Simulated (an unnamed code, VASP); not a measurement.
# Zn3SbN3 in two plane-wave programs, part 2 of 2

Aim: how closely do two programs agree when they are given the same cell, functional and k mesh? The cell is taken from a series of runs on this material, whose earlier steps may have relaxed, scaled, displaced or heated it; both programs get it as it stands.

VASP 6.6.1 and the unnamed code.

So far. Step 2 (VASP: single point, PBE, spin-orbit coupling): The run ends at a pressure of 3.93 GPa, with forces up to 0.41 eV/Å.

### 3. The unnamed code: single point, PBE, spin-orbit coupling

Level of this step: the unnamed code beside VASP: Kohn-Sham DFT, plane waves, PBE, spin-orbit coupling (unnamed code).

The unnamed code runs on its PAW fully relativistic soft_1 files.

The same cell, functional and mesh now go to the unnamed code, which takes its cutoff from its data sets.

File input.yaml:

```yaml
crystal:
  lattice:
    - [3.3938895471, -3.283248115, 0.0]
    - [3.3938895471, 3.283248115, 0.0]
    - [-3.2155964401, 0.0, 4.5561292986]
  atoms:
    - { symbol: Zn, position: [0.64265811, 0.64265811, 0.11808447] }
    - { symbol: Zn, position: [0.75601403, 0.31486041, 0.51982585] }
    - { symbol: Zn, position: [0.31486041, 0.75601403, 0.51982585] }
    - { symbol: Sb, position: [0.06050886, 0.06050886, 0.00241463] }
    - { symbol: "N", position: [0.41103526, 0.94206134, 0.29988336] }
    - { symbol: "N", position: [0.94206134, 0.41103526, 0.29988336] }
    - { symbol: "N", position: [0.698722, 0.698722, 0.81219049] }
kpoints:
  mp_grid: { grid: [6, 6, 6] }
  band_path:
    path:
      - [0.0, 0.0, 0.0]
      - [0.0, 0.0, -0.5]
      - [-0.35449978, 0.35449978, -0.5]
      - [0.35449978, 0.64550022, -0.5]
      - [0.5, 0.5, -0.5]
      - [-0.5, 0.5, 0.0]
      - [0.0, 0.5, -0.5]
      - [0.0, 0.5, 0.0]
      - [-0.25, 0.25, 0.0]
      - [0.0, 0.0, -0.3]
    npoints: 1
hamiltonian:
  xc: pbe
  pseudopotentials: { kind: paw_fr, paw: { folder: soft_1 } }
scf:
  occupations: { method: fixed }
  n_extra_bands: 12
magnetization:
  noncollinear: true
  spin_orbit: true
output:
  eigenvalues: true
  forces: true
  stress: true
```

Started as:

```sh
dft run input.yaml --threads 2 --pin off --max-ram 92160MiB --backend cuda --events-out ev --progress --plain --runs-dir out --devices 1 --max-vram 13GiB
```

Numbers of over 12 decimals in the logs are rounded to 6 here.

Log:

```text
scf.n_extra_bands = 12 over 66 filled bands (N_el = 66.0): the run solves 78 bands
GPUs: using 1 of 1 available (devices: 1).
Engine: dft, x86_64-unknown-linux-gnu
Pseudopotentials: kind: paw_fr
Pseudopotential: Zn, paw, valence charge 12, recommended cutoff 420 eV (normal), soft_1/Zn.paw
Pseudopotential: Sb, paw, valence charge 15, recommended cutoff 420 eV (normal), soft_1/Sb.paw
Pseudopotential: N, paw, valence charge 5, recommended cutoff 420 eV (normal), soft_1/N.paw
Functional definition: PBE
  parameter kappa = 0.804
  parameter beta = 0.066725
  exchange = pbe_x(kappa = kappa, mu = beta*pi^2/3)
  correlation = pbe_c(beta = beta)
non-collinear run that drives no moment, with spin-orbit: no starting moment large enough to seed its density (crystal.atoms[].spin), no starting occupations that ask for one, no magnetisation constraint and no magnetic field, so the semilocal B_xc is pinned to zero
device memory: the entry about to start is reckoned to put 4.5 GiB on a device that reports 40.3 GiB free (of which the cap on the GPU budget leaves the run 13.0 GiB)
GPU FFT provider: cuFFT
GPU libraries: cuBLAS 13.8.2, cuFFT 12.4.0, cuSOLVER 12.3.4
Crystal: 7 atoms, lattice volume = 101.538 Å³
Basis set: ecut = 420 eV, 1987 PW (Γ), exchange–correlation on 64×64×80 points (8 copies of the dense FFT grid, shifted against one another)
Bands: 78, of which v1, the nominal top of the filled ones, is band 66 counted from 1 (65 counted from 0)
Symmetry: 2 space group operations + 2 with time reversal
Magnetic group: BNS 8.33 (UNI 40), of the structure as read, at distance tolerance 4.7e-5 Å
k-points: 68 of 216 (time reversal used)
Projection manifold: j_resolved (fully-relativistic pseudo-atomic orbitals)
Non-local potential: Zn, projectors of the file, resolved by j, l = 0: 2, l = 1: 4, l = 2: 6, l = 3: 2
Non-local potential: Sb, projectors of the file, resolved by j, l = 0: 2, l = 1: 4, l = 2: 4, l = 3: 2
Non-local potential: N, projectors of the file, resolved by j, l = 0: 2, l = 1: 4, l = 2: 2
PAW form: soft (Blöchl's): semilocal exchange-correlation on the pseudo side does not see the compensation charge
PAW one-centre angular grid: Zn, 590 points (default); XC on 64 Gauss nodes
PAW one-centre angular grid: Sb, 590 points (default); XC on 96 Gauss nodes
PAW one-centre angular grid: N, 110 points (default); XC on 64 Gauss nodes
Initial density: superposition of atomic densities (chi_scale 0.1, normalization cell, long waves kept (reshape's long-wave potential 0.03 eV rms))
Initial wavefunctions: pseudopotential atomic-orbital guess
GPU buffer pool allocated for 40960 grid points (all kernels)
GPU transforms: local potential and band sums: pruned to the plane-wave sphere, on 32×32×40
Functional: x = pbe(κ = 0.804, μ = 0.219515), c = pbe(β = 0.066725)
SCF iter   1: F=—  HF=-17597.212782 eV  |F-HF|=—  |Δ(HF+E_count)|=         —  Δρ=7.70e-2  dr2=7.41e0  dr2_m=0.00e0 (ungated)  ethr=3.10e-3  |M|=0.00e0 ∫|m|=0.00e0 μB  |m|>n=0.0e0 m-floor=0.0e0 τ_xc=0.0e0  β_m=0.30  ⟨swp⟩=5.6  Hψ=25088  notcnv=0  defer=507
preconditioner: auto → Resta (q_TF=auto, 2.539 Å⁻¹)  ε∞=5.4  [insulator: Δε(μ)=2.061 eV  Ē_g=14.197 eV  n_scr=30 (ndim 8)  ℏωp=29.9 eV  f_vac=0.006  ε∞_Penn≈5.4]
spin=Noncollinear: Resta preconditioning applied to the charge; magnetization (m_x, m_y, m_z) channels mix plain (no charge-response kernel on spin).
SCF iter   2: F=—  HF=-17595.774614 eV  |F-HF|=—  |Δ(HF+E_count)|=    1.44e0  Δρ=3.89e-2  dr2=1.86e0  dr2_m=0.00e0 (ungated)  ethr=3.10e-3  |M|=0.00e0 ∫|m|=0.00e0 μB  |m|>n=0.0e0 m-floor=0.0e0 τ_xc=0.0e0  β_m=0.43  ⟨swp⟩=2.9  Hψ=10355  notcnv=0  defer=499
SCF iter   3: F=—  HF=-17595.382353 eV  |F-HF|=—  |Δ(HF+E_count)|=   3.92e-1  Δρ=1.77e-2  dr2=2.20e-1  dr2_m=0.00e0 (ungated)  ethr=2.81e-3  |M|=0.00e0 ∫|m|=0.00e0 μB  |m|>n=0.0e0 m-floor=0.0e0 τ_xc=0.0e0  β_m=0.64  ⟨swp⟩=2.2  Hψ=8358  notcnv=0  defer=512
SCF iter   4: F=—  HF=-17595.365235 eV  |F-HF|=—  |Δ(HF+E_count)|=   1.71e-2  Δρ=7.14e-3  dr2=3.03e-2  dr2_m=0.00e0 (ungated)  ethr=3.33e-4  |M|=0.00e0 ∫|m|=0.00e0 μB  |m|>n=0.0e0 m-floor=0.0e0 τ_xc=0.0e0  β_m=0.58  ⟨swp⟩=3.0  Hψ=10527  notcnv=0  defer=536
SCF iter   5: F=—  HF=-17595.361007 eV  |F-HF|=—  |Δ(HF+E_count)|=   4.23e-3  Δρ=1.87e-3  dr2=3.27e-3  dr2_m=0.00e0 (ungated)  ethr=4.60e-5  |M|=0.00e0 ∫|m|=0.00e0 μB  |m|>n=0.0e0 m-floor=0.0e0 τ_xc=0.0e0  β_m=0.75  ⟨swp⟩=2.1  Hψ=8629  notcnv=0  defer=544
SCF iter   6: F=—  HF=-17595.362573 eV  |F-HF|=—  |Δ(HF+E_count)|=   1.57e-3  Δρ=4.76e-4  dr2=2.23e-4  dr2_m=0.00e0 (ungated)  ethr=4.96e-6  |M|=0.00e0 ∫|m|=0.00e0 μB  |m|>n=0.0e0 m-floor=0.0e0 τ_xc=0.0e0  β_m=0.88  ⟨swp⟩=2.2  Hψ=8682  notcnv=0  defer=544
SCF iter   7: F=—  HF=-17595.362584 eV  |F-HF|=—  |Δ(HF+E_count)|=   1.16e-5  Δρ=2.38e-4  dr2=5.67e-5  dr2_m=0.00e0 (ungated)  ethr=3.37e-7  |M|=0.00e0 ∫|m|=0.00e0 μB  |m|>n=0.0e0 m-floor=0.0e0 τ_xc=0.0e0  β_m=0.94  ⟨swp⟩=2.0  Hψ=8897  notcnv=0  defer=544
SCF iter   8: F=—  HF=-17595.362790 eV  |F-HF|=—  |Δ(HF+E_count)|=   2.06e-4  Δρ=1.61e-4  dr2=1.88e-5  dr2_m=0.00e0 (ungated)  ethr=8.58e-8  |M|=0.00e0 ∫|m|=0.00e0 μB  |m|>n=0.0e0 m-floor=0.0e0 τ_xc=0.0e0  β_m=0.79  ⟨swp⟩=2.0  Hψ=9169  notcnv=0  defer=485
SCF iter   9: F=—  HF=-17595.362788 eV  |F-HF|=—  |Δ(HF+E_count)|=   2.16e-6  Δρ=6.86e-5  dr2=3.23e-6  dr2_m=0.00e0 (ungated)  ethr=2.85e-8  |M|=0.00e0 ∫|m|=0.00e0 μB  |m|>n=0.0e0 m-floor=0.0e0 τ_xc=0.0e0  β_m=0.69  ⟨swp⟩=2.0  Hψ=8338  notcnv=0  defer=506
SCF iter  10: F=—  HF=-17595.362788 eV  |F-HF|=—  |Δ(HF+E_count)|=   1.17e-7  Δρ=2.16e-5  dr2=4.69e-7  dr2_m=0.00e0 (ungated)  ethr=4.89e-9  |M|=0.00e0 ∫|m|=0.00e0 μB  |m|>n=0.0e0 m-floor=0.0e0 τ_xc=0.0e0  β_m=0.85  ⟨swp⟩=2.0  Hψ=8311  notcnv=0  defer=513
SCF iter  11: F=—  HF=-17595.362788 eV  |F-HF|=—  |Δ(HF+E_count)|=   3.20e-7  Δρ=1.21e-5  dr2=1.76e-7  dr2_m=0.00e0 (ungated)  ethr=1.52e-10  |M|=0.00e0 ∫|m|=0.00e0 μB  |m|>n=0.0e0 m-floor=0.0e0 τ_xc=0.0e0  β_m=0.83  ⟨swp⟩=14.9  Hψ=29976  notcnv=0
SCF iter  12: F=-17595.362788 eV  HF=-17595.362788 eV  |F-HF|=4.67e-8  |Δ(HF+E_count)|=   3.13e-8  Δρ=7.31e-6  dr2=6.66e-8  dr2_m=0.00e0 (ungated)  ethr=1.52e-10  |M|=0.00e0 ∫|m|=0.00e0 μB  |m|>n=0.0e0 m-floor=0.0e0 τ_xc=0.0e0  ⟨swp⟩=4.5  Hψ=18951  notcnv=0
SCF 1 converged in 12 iterations: F = -17595.362788 eV  dr2 = 6.66e-8
  greatest PAW one-centre occupation: 0.996 electrons in one spin orbital (limit 2), on the Sb atom at site 3 (counted from 0), in its partial waves of l = 2
device memory: the entry about to start is reckoned to put 2.7 GiB on a device that reports 48.6 GiB free (of which the cap on the GPU budget leaves the run 13.0 GiB)
NSCF: frozen V_eff on 10 k-points
SCF converged after 12 iterations
Magnetization: |M| = 0.0000 μB,  M = (+0.0000, +0.0000, +0.0000) μB
Absolute magnetization: 0.0000 μB (∫|m|)
  site 0: m = (+0.0000, +0.0000, +0.0000) μB, |m| = 0.0000 μB  (R = 0.80 Å)
  site 1: m = (+0.0000, +0.0000, +0.0000) μB, |m| = 0.0000 μB  (R = 0.81 Å)
  site 2: m = (+0.0000, +0.0000, +0.0000) μB, |m| = 0.0000 μB  (R = 0.81 Å)
  site 3: m = (+0.0000, +0.0000, +0.0000) μB, |m| = 0.0000 μB  (R = 0.84 Å)
  site 4: m = (+0.0000, +0.0000, +0.0000) μB, |m| = 0.0000 μB  (R = 0.81 Å)
  site 5: m = (+0.0000, +0.0000, +0.0000) μB, |m| = 0.0000 μB  (R = 0.81 Å)
  site 6: m = (+0.0000, +0.0000, +0.0000) μB, |m| = 0.0000 μB  (R = 0.80 Å)
Free energy (F): -17595.362788 eV
Harris-Foulkes:  -17595.362788 eV  (|F-HF|=4.67e-8)
Internal energy: -17595.362788 eV  (E = F + TS)
E sigma→0 (E₀):  -17595.362788 eV
Fermi energy:    8.513449 eV
--- Per-component energies (eV) ---
  E_band       = -45.485086
  E_kinetic    = 987.520931
  E_local      = -8043.389546  (includes V_loc(G=0)·N_el)
  E_nonlocal   = 2959.252262
  E_hartree    = 3098.826930
  E_xc         = -510.352741
  E_vxc        = -467.201044  (∫ρ·V_xc dr)
  E_paw        = -10625.193879  (= ΣΔE_a)
  E_vpaw       = -1679.323750  (= ΣTr[D̂ρ^β])
  E_aug_tail   = 0.002015  (compensation charges beyond the density's cutoff)
  E_ewald      = -5462.028759
  E_smearing   = -0.000000  (= −TS)
  E_closure    = -0.000000  (closes the sum)
  Σ components = -17595.362788   (vs F -17595.362788, Δ=0.00e0)
--- Forces (eV/Å), atoms counted from 1 ---
  atom   1  Zn    -0.06902622     0.00000000    -0.02065440
  atom   2  Zn    -0.00082091    -0.08651743     0.03761404
  atom   3  Zn    -0.00082091     0.08651743     0.03761404
  atom   4  Sb     0.26047153     0.00000000    -0.18874005
  atom   5  N     -0.03366584    -0.06441139     0.08379113
  atom   6  N     -0.03366584     0.06441139     0.08379113
  atom   7  N     -0.12248038     0.00000000    -0.03344749
  max |Σ_I F_I| component: 3.16e-5 eV/Å
--- Stress (GPa, compression-positive) ---
        3.625896       0.000000       0.014411
        0.000000       3.439653       0.000000
        0.014411       0.000000       3.437362
  P = ⅓ Tr σ = 3.5010 GPa (35.010 kbar)
--- Band table (eV; the first three rows and the last of 68) ---
  k-point 0: bands = [... 62 lower, 7.6373, 7.6373, 7.9759, 7.9759, 10.8558, 10.8558, 11.7921, 11.7921, ... 8 higher]
  k-point 1: bands = [... 62 lower, 7.6372, 7.6391, 8.1620, 8.1751, 10.2416, 10.3185, 12.1097, 12.2003, ... 8 higher]
  k-point 2: bands = [... 62 lower, 7.5476, 7.5513, 8.4142, 8.4305, 9.9399, 9.9725, 11.5542, 11.5634, ... 8 higher]
  k-point 67: bands = [... 62 lower, 7.9625, 7.9625, 8.4051, 8.4051, 11.7590, 11.7590, 12.5543, 12.5543, ... 8 higher]
```

Wall time 20 s (1 × NVIDIA H100 80GB HBM3 (shared by up to 6 runs) with 2 threads of AMD EPYC 7R13 (Zen 3), shared host); peak memory 1 GiB.

### 4. Side by side

Known differences besides the potentials themselves: spin-orbit coupling enters by fully relativistic files in the unnamed code and inside the spheres in VASP; fixed occupations in the unnamed code, narrow Gaussian smearing in VASP; the data sets hold 66 valence electrons in the unnamed code (on its PAW fully relativistic soft_1 files) and 56 in VASP; the cutoff is 420 eV in the unnamed code and 600 eV in VASP. Total energies have different zeros and are not compared.

Compared:

| quantity | unnamed code | VASP | difference |
| --- | --- | --- | --- |
| pressure (GPa) | 3.50 | 3.93 | -0.43 |
| gap on the k mesh (eV) | 1.426 | 1.431 | -0.004 |

Forces (eV/Å; atoms numbered as in POSCAR):

| atom | unnamed code x, y, z | VASP x, y, z |
| --- | --- | --- |
| Zn1 | -0.069, 0.000, -0.021 | -0.085, 0.000, -0.035 |
| Zn2 | -0.001, -0.087, 0.038 | -0.006, -0.108, 0.051 |
| Zn3 | -0.001, 0.087, 0.038 | -0.006, 0.108, 0.051 |
| Sb4 | 0.260, 0.000, -0.189 | 0.335, 0.000, -0.235 |
| N5 | -0.034, -0.064, 0.084 | -0.049, -0.050, 0.096 |
| N6 | -0.034, 0.064, 0.084 | -0.049, 0.050, 0.096 |
| N7 | -0.122, 0.000, -0.033 | -0.141, 0.000, -0.023 |

The forces differ by 23 meV/Å r.m.s., which is 21.0 % of the r.m.s. force of 0.110 eV/Å (both taken over all components). A gap on the mesh is an upper bound, since the band edges may lie between its points.

### 5. What the set-up changes

Further runs change the set-up of one program: the unnamed code's method, potentials or start, or VASP's data sets, cutoff or form of LDA. The table gives the unnamed code less VASP for each quantity, since a change that brings one quantity closer may part another.

| run | r.m.s. force difference (meV/Å) | pressure (GPa) | gap on the k mesh (eV) |
| --- | --- | --- | --- |
| as above | 23 | -0.43 | -0.0043 |
| VASP with the data sets Zn, Sb_d_GW and N | 17 | -0.35 | -0.0093 |

### 6. What came out

```
r.m.s. force difference (single point, PBE, spin-orbit coupling) : 23 meV/Å
```

The r.m.s. force difference is 23 meV/Å (single point, PBE, spin-orbit coupling), beyond the 12 meV/Å picked in this series as the mark of a large difference. The data sets hold unlike numbers of valence electrons (66 in the unnamed code and 56 in VASP), so part of the differences may come from the potentials. Single point, PBE, spin-orbit coupling, VASP with the data sets Zn, Sb_d_GW and N: r.m.s. force difference goes from 23 to 17 meV/Å; the difference in gap on the k mesh goes from -0.0043 to -0.0093 eV. Such differences can come from data sets, numerical settings and the points named under the comparisons, not from the functional's error against experiment.

[Lines on the potential files, build, host, timing and source positions are cut from VASP's logs without a mark.]

[Logs are printed without paths, hosts, clocks, repeated set-up lines and the standing remarks that a program may print on its own settings, such as how far it seeks lower states.]

[Hosts, paths, dates, database ids (printed as entryN), source tags and the programs' standing remarks are cut or masked in the printed files.]

[VASP runs that did not converge can be left out without a line of their own.]
